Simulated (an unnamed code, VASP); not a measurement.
# Cross-check of BeS between VASP and the unnamed code, part 2 of 2

One calculation is typed for both programs; each brings its own data sets. How far apart do they land? The structure shown is the end of the unnamed-code relaxation below.

VASP 6.6.1 and the unnamed code.

So far: Starting point; the unnamed code: relaxation, RPBE; VASP: single point, RPBE, pair 1.

## 3. VASP: single point, RPBE, pair 1 (continued)

Level of this step: RPBE; plane waves and PAW (Be, S) (VASP).

Numbers of over 12 decimals in the logs are rounded to 6 here.

OUTCAR, selected parts (step 3):

```text
ion  position               nearest neighbor table
   1  0.000  0.000  0.000-   2 2.09   2 2.09   2 2.09   2 2.09
   2  0.250  0.250  0.250-   1 2.09   1 2.09   1 2.09   1 2.09

  LATTYP: Found a face centered cubic cell.
 ALAT       =     4.8334101506

 Subroutine GETGRP returns: Found 24 space group operations
 (whereof 24 operations were pure point group operations)

The static configuration has the point symmetry T_d .

 Found     29 irreducible k-points:

   k-points           NKPTS =     29   k-points in BZ     NKDIM =     29   number of bands    NBANDS=     10

   dimension x,y,z NGX =    28 NGY =   28 NGZ =   28
   dimension x,y,z NGXF=    56 NGYF=   56 NGZF=   56

   ENCUT  =  600.0 eV  44.10 Ry    6.64 a.u.   6.83  6.83  6.83*2*pi/ulx,y,z

   NELECT =       8.0000    total number of electrons

 k-points in reciprocal lattice and weights: Automatic mesh
   0.00000000  0.00000000  0.00000000       0.002
   0.12500000  0.00000000  0.00000000       0.016
   0.25000000  0.00000000  0.00000000       0.016
   0.37500000  0.00000000  0.00000000       0.016
   0.50000000  0.00000000  0.00000000       0.008
   0.12500000  0.12500000  0.00000000       0.012
   0.25000000  0.12500000  0.00000000       0.047
   0.37500000  0.12500000  0.00000000       0.047
   0.50000000  0.12500000  0.00000000       0.047
[...]
-0.37500000  0.50000000  0.12500000       0.023
  -0.25000000  0.50000000  0.25000000       0.012

 average (electrostatic) potential at core
       1 -34.3147       2 -86.0902

 E-fermi :   5.9553

 k-point     1 :       0.0000    0.0000    0.0000
  band No.  band energies     occupation
      1      -9.3956      2.00000
      2       4.3577      2.00000
      3       4.3577      2.00000
      4       4.3577      2.00000
      5      10.0734      0.00000
      6      10.0734      0.00000
      7      10.0734      0.00000
      8      10.4798      0.00000
      9      17.1420      0.00000
    ...

 k-point     2 :       0.1250    0.0000    0.0000
  band No.  band energies     occupation
      1      -9.2161      2.00000
      2       3.1566      2.00000
      3       4.1569      2.00000
      4       4.1569      2.00000
      5      10.0762      0.00000
      6      10.4335      0.00000
      7      10.4335      0.00000
      8      11.6960      0.00000
      9      16.4795      0.00000
    ...

 k-point     3 :       0.2500    0.0000    0.0000
  band No.  band energies     occupation
      1      -8.7215      2.00000
      2       1.0415      2.00000
      3       3.7564      2.00000
      4       3.7564      2.00000
      5      10.0281      0.00000
      6      10.9811      0.00000
      7      10.9811      0.00000
      8      13.8221      0.00000
      9      16.2611      0.00000
    ...

  Total        0.8754392      0.8754392      0.8754392      0.0000000      0.0000000      0.0000000
  in kB       49.6861834     49.6861834     49.6861834      0.0000000      0.0000000      0.0000000
  external PRESSURE =      49.6861834 kB  Pullay stress =       0.0000000 kB

  energy-cutoff  :      600.00
  volume of cell :       28.23
      direct lattice vectors                 reciprocal lattice vectors
     0.000000000  2.416705075  2.416705075    -0.206893264  0.206893264  0.206893264
     2.416705075  0.000000000  2.416705075     0.206893264 -0.206893264  0.206893264
     2.416705075  2.416705075  0.000000000     0.206893264  0.206893264 -0.206893264

 POSITION                                       TOTAL-FORCE (eV/Angst)
 -----------------------------------------------------------------------------------
      0.00000      0.00000      0.00000        -0.000000     -0.000000     -0.000000
      1.20835      1.20835      1.20835         0.000000      0.000000      0.000000
 -----------------------------------------------------------------------------------
    total drift:                                0.000000      0.000000      0.000000

  FREE ENERGIE OF THE ION-ELECTRON SYSTEM (eV)
  ---------------------------------------------------
  free  energy   TOTEN  =        -9.3992257332 eV

  energy  without entropy=       -9.3992257332  energy(sigma->0) =       -9.39922573

 total charge
# of ion       s       p       d       tot
------------------------------------------
    1        0.393   0.662   0.000   1.054
    2        1.308   2.551   0.000   3.859
--------------------------------------------------
tot          1.701   3.213   0.000   4.914

[... 3 further parts left out ...]
```

The run ends at a pressure of 4.97 GPa.

## 4. Side by side

Known differences besides the potentials themselves: fixed occupations in the unnamed code, narrow Gaussian smearing in VASP; the cutoff is 420 eV in the unnamed code and 600 eV in VASP; the unnamed code makes its cores anew for this functional, VASP keeps those of its PBE data sets; the unnamed code's pressure holds a Pulay correction, VASP's none. Total energies have different zeros and are not compared.

Compared:

| quantity | unnamed code | VASP | difference |
| --- | --- | --- | --- |
| pressure (GPa) | 4.99 | 4.97 | +0.02 |
| gap on the k mesh (eV) | 3.203 | 3.195 | +0.007 |

A gap on the mesh is an upper bound, since the band edges may lie between its points.

## 5. The unnamed code: relaxation, RPBE

This run makes the geometry at which the two programs are then compared. The cell compared in this pair holds 25.17 Å³, against 28.23 Å³ for the pair before.

The structure compared here is the end of the unnamed-code relaxation.

Contents of input.yaml:

```yaml
crystal:
  lattice:
    - [0.0, 2.4585412168, 2.4585412168]
    - [2.4585412168, 0.0, 2.4585412168]
    - [2.4585412168, 2.4585412168, 0.0]
  atoms:
    - { symbol: Be, position: [0.0, 0.0, 0.0] }
    - { symbol: S, position: [0.25, 0.25, 0.25] }
kpoints:
  mp_grid: { grid: [8, 8, 8] }
hamiltonian:
  xc: rpbe
scf:
  occupations: { method: fixed }
output:
  forces: true
  stress: true
  eigenvalues: true
relax:
  adjacent_minimum: "off"
  f_tol: 0.001
  max_steps: 60
  cell: { stress_tol: 0.05, p_target: 20.0 }
```

Command:

```console
> dft run input.yaml --threads 4 --pin off --max-ram 8192MiB --backend cpu --events-out ev --progress --plain --runs-dir out
```

What it wrote:

```text
[...]
Crystal: 2 atoms, lattice volume = 29.721 Å³
Basis set: ecut = 420 eV, 561 PW (Γ), exchange–correlation on 48×48×48 points (8 copies of the dense FFT grid, shifted against one another)
Bands: 8, of which v1, the nominal top of the filled ones, is band 4 counted from 1 (3 counted from 0)
Symmetry: 24 space group operations
[...]
k-points: 29 of 512 (time reversal used)
[...]
-0.000000       0.000000      19.962481
  P = ⅓ Tr σ = 19.9625 GPa (199.625 kbar)
--- Band table (eV; the first three rows and the last of 29) ---
[...]
--- Relaxed structure (4 steps of the walk, 4 accepted, 1 SCFs on fresh bases) ---
[...]
cell:  # Å, volume = 25.1716 Å³
    - [0, 2.326092, 2.326092]
    - [2.326092, 0, 2.326092]
    - [2.326092, 2.326092, 0]
  atoms:
    - { symbol: Be, position: [0, 0, 0] }
    - { symbol: S, position: [0.25, 0.25, 0.25] }
[key lines of the parts left out:]
SCF converged after 5 iterations
Free energy (F): -1001.061921 eV
Fermi energy:    6.954796 eV
```

Wall time 1.3 s (4 threads of Arm Neoverse V2, shared host); peak memory 0.28 GiB.

## 6. VASP: single point, RPBE, pair 2

The same cell, functional and mesh now go to VASP, with its own data sets.

Contents of INCAR:

```
SYSTEM = BeS
PREC = Accurate
ENCUT = 600
EDIFF = 1E-06
NELM = 120
ISMEAR = 0
SIGMA = 0.01
LREAL = .FALSE.
ALGO = Normal
GGA = RP
NBANDS = 10
LORBIT = 11
LWAVE = .FALSE.
LCHARG = .FALSE.
ISIF = 2
LASPH = .TRUE.
GGA_COMPAT = .FALSE.
EFERMI = MIDGAP
```

Contents of POSCAR:

```
BeS
1.0
    0.0000000000      2.3260924250      2.3260924250
    2.3260924250      0.0000000000      2.3260924250
    2.3260924250      2.3260924250      0.0000000000
Be S
1 1
Direct
    0.0000000000      0.0000000000      0.0000000000
    0.2500000000      0.2500000000      0.2500000000
```

Contents of KPOINTS:

```
Automatic mesh
0
Gamma
8 8 8
0 0 0
```

The projector-augmented-wave data sets are Be and S (PBE family, release 64).

Command:

```console
> mpirun -np 1 vasp_std
```

What it wrote:

```text
[banner, memory and clock lines left out]
running    1 mpi-ranks, on    1 nodes
[...]
[... a notice as in an earlier step ...]

 LDA part: xc-table for (Slater+PW92), standard interpolation
 POSCAR, INCAR and KPOINTS ok, starting setup
[...]
entering main loop
       N       E                     dE             d eps       ncg     rms          rms(c)
DAV:   1     0.249867676978E+02    0.24987E+02   -0.43252E+03   580   0.778E+02
DAV:   2    -0.826448119167E+01   -0.33251E+02   -0.32414E+02   848   0.137E+02
DAV:   3    -0.938294524391E+01   -0.11185E+01   -0.11171E+01   726   0.249E+01
DAV:   4    -0.938899875977E+01   -0.60535E-02   -0.60525E-02   792   0.221E+00
[...]
DAV:  10    -0.917414624821E+01   -0.27775E-04   -0.34968E-05   752   0.414E-02    0.150E-02
DAV:  11    -0.917417242137E+01   -0.26173E-04   -0.47865E-05   642   0.479E-02    0.560E-03
DAV:  12    -0.917417268793E+01   -0.26657E-06   -0.36113E-07   722   0.490E-03
   1 F= -.91741727E+01 E0= -.91741727E+01  d E =0.000000E+00
```

OUTCAR, selected parts (step 6):

```text
  Total        3.1218598      3.1218598      3.1218598     -0.0000000      0.0000000     -0.0000000
  in kB      198.7069615    198.7069615    198.7069615     -0.0000000      0.0000000     -0.0000000
  external PRESSURE =     198.7069615 kB  Pullay stress =       0.0000000 kB

 POSITION                                       TOTAL-FORCE (eV/Angst)
 -----------------------------------------------------------------------------------
      0.00000      0.00000      0.00000        -0.000000     -0.000000     -0.000000
      1.16305      1.16305      1.16305         0.000000      0.000000      0.000000
 -----------------------------------------------------------------------------------
    total drift:                               -0.000000     -0.000000     -0.000000

  FREE ENERGIE OF THE ION-ELECTRON SYSTEM (eV)
  ---------------------------------------------------
  free  energy   TOTEN  =        -9.1741726879 eV

  energy  without entropy=       -9.1741726879  energy(sigma->0) =       -9.17417269

[... 1 part as in an earlier step ...]

[... 2 further parts left out ...]
[key lines of the parts left out:]
E-fermi :   7.0718
```

The run ends at a pressure of 19.87 GPa.

## 7. Side by side

Both answers:

| quantity | unnamed code | VASP | difference |
| --- | --- | --- | --- |
| pressure (GPa) | 19.96 | 19.87 | +0.09 |
| gap on the k mesh (eV) | 2.890 | 2.881 | +0.009 |

A gap on the mesh is an upper bound, since the band edges may lie between its points.

## 8. Results

| Item | Value |
| --- | --- |
| difference in gap on the k mesh (single point, RPBE, pair 1) | 0.0074 eV |
| difference in gap on the k mesh (single point, RPBE, pair 2) | 0.0093 eV |

The difference in gap on the k mesh is 0.0093 eV (single point, RPBE, pair 2), within the 0.08 eV picked in this series as the mark of a large difference. How closely two codes agree says nothing of how well the functional describes the real material.

[Lines on the potential files, build, host, timing and source positions are cut from VASP's logs without a mark.]

[Logs are printed without paths, hosts, clocks, repeated set-up lines and the standing remarks that a program may print on its own settings, such as how far it seeks lower states.]

[Hosts, paths, dates, database ids (printed as entryN), source tags and the programs' standing remarks are cut or masked in the printed files.]

[VASP runs that did not converge can be left out without a line of their own.]
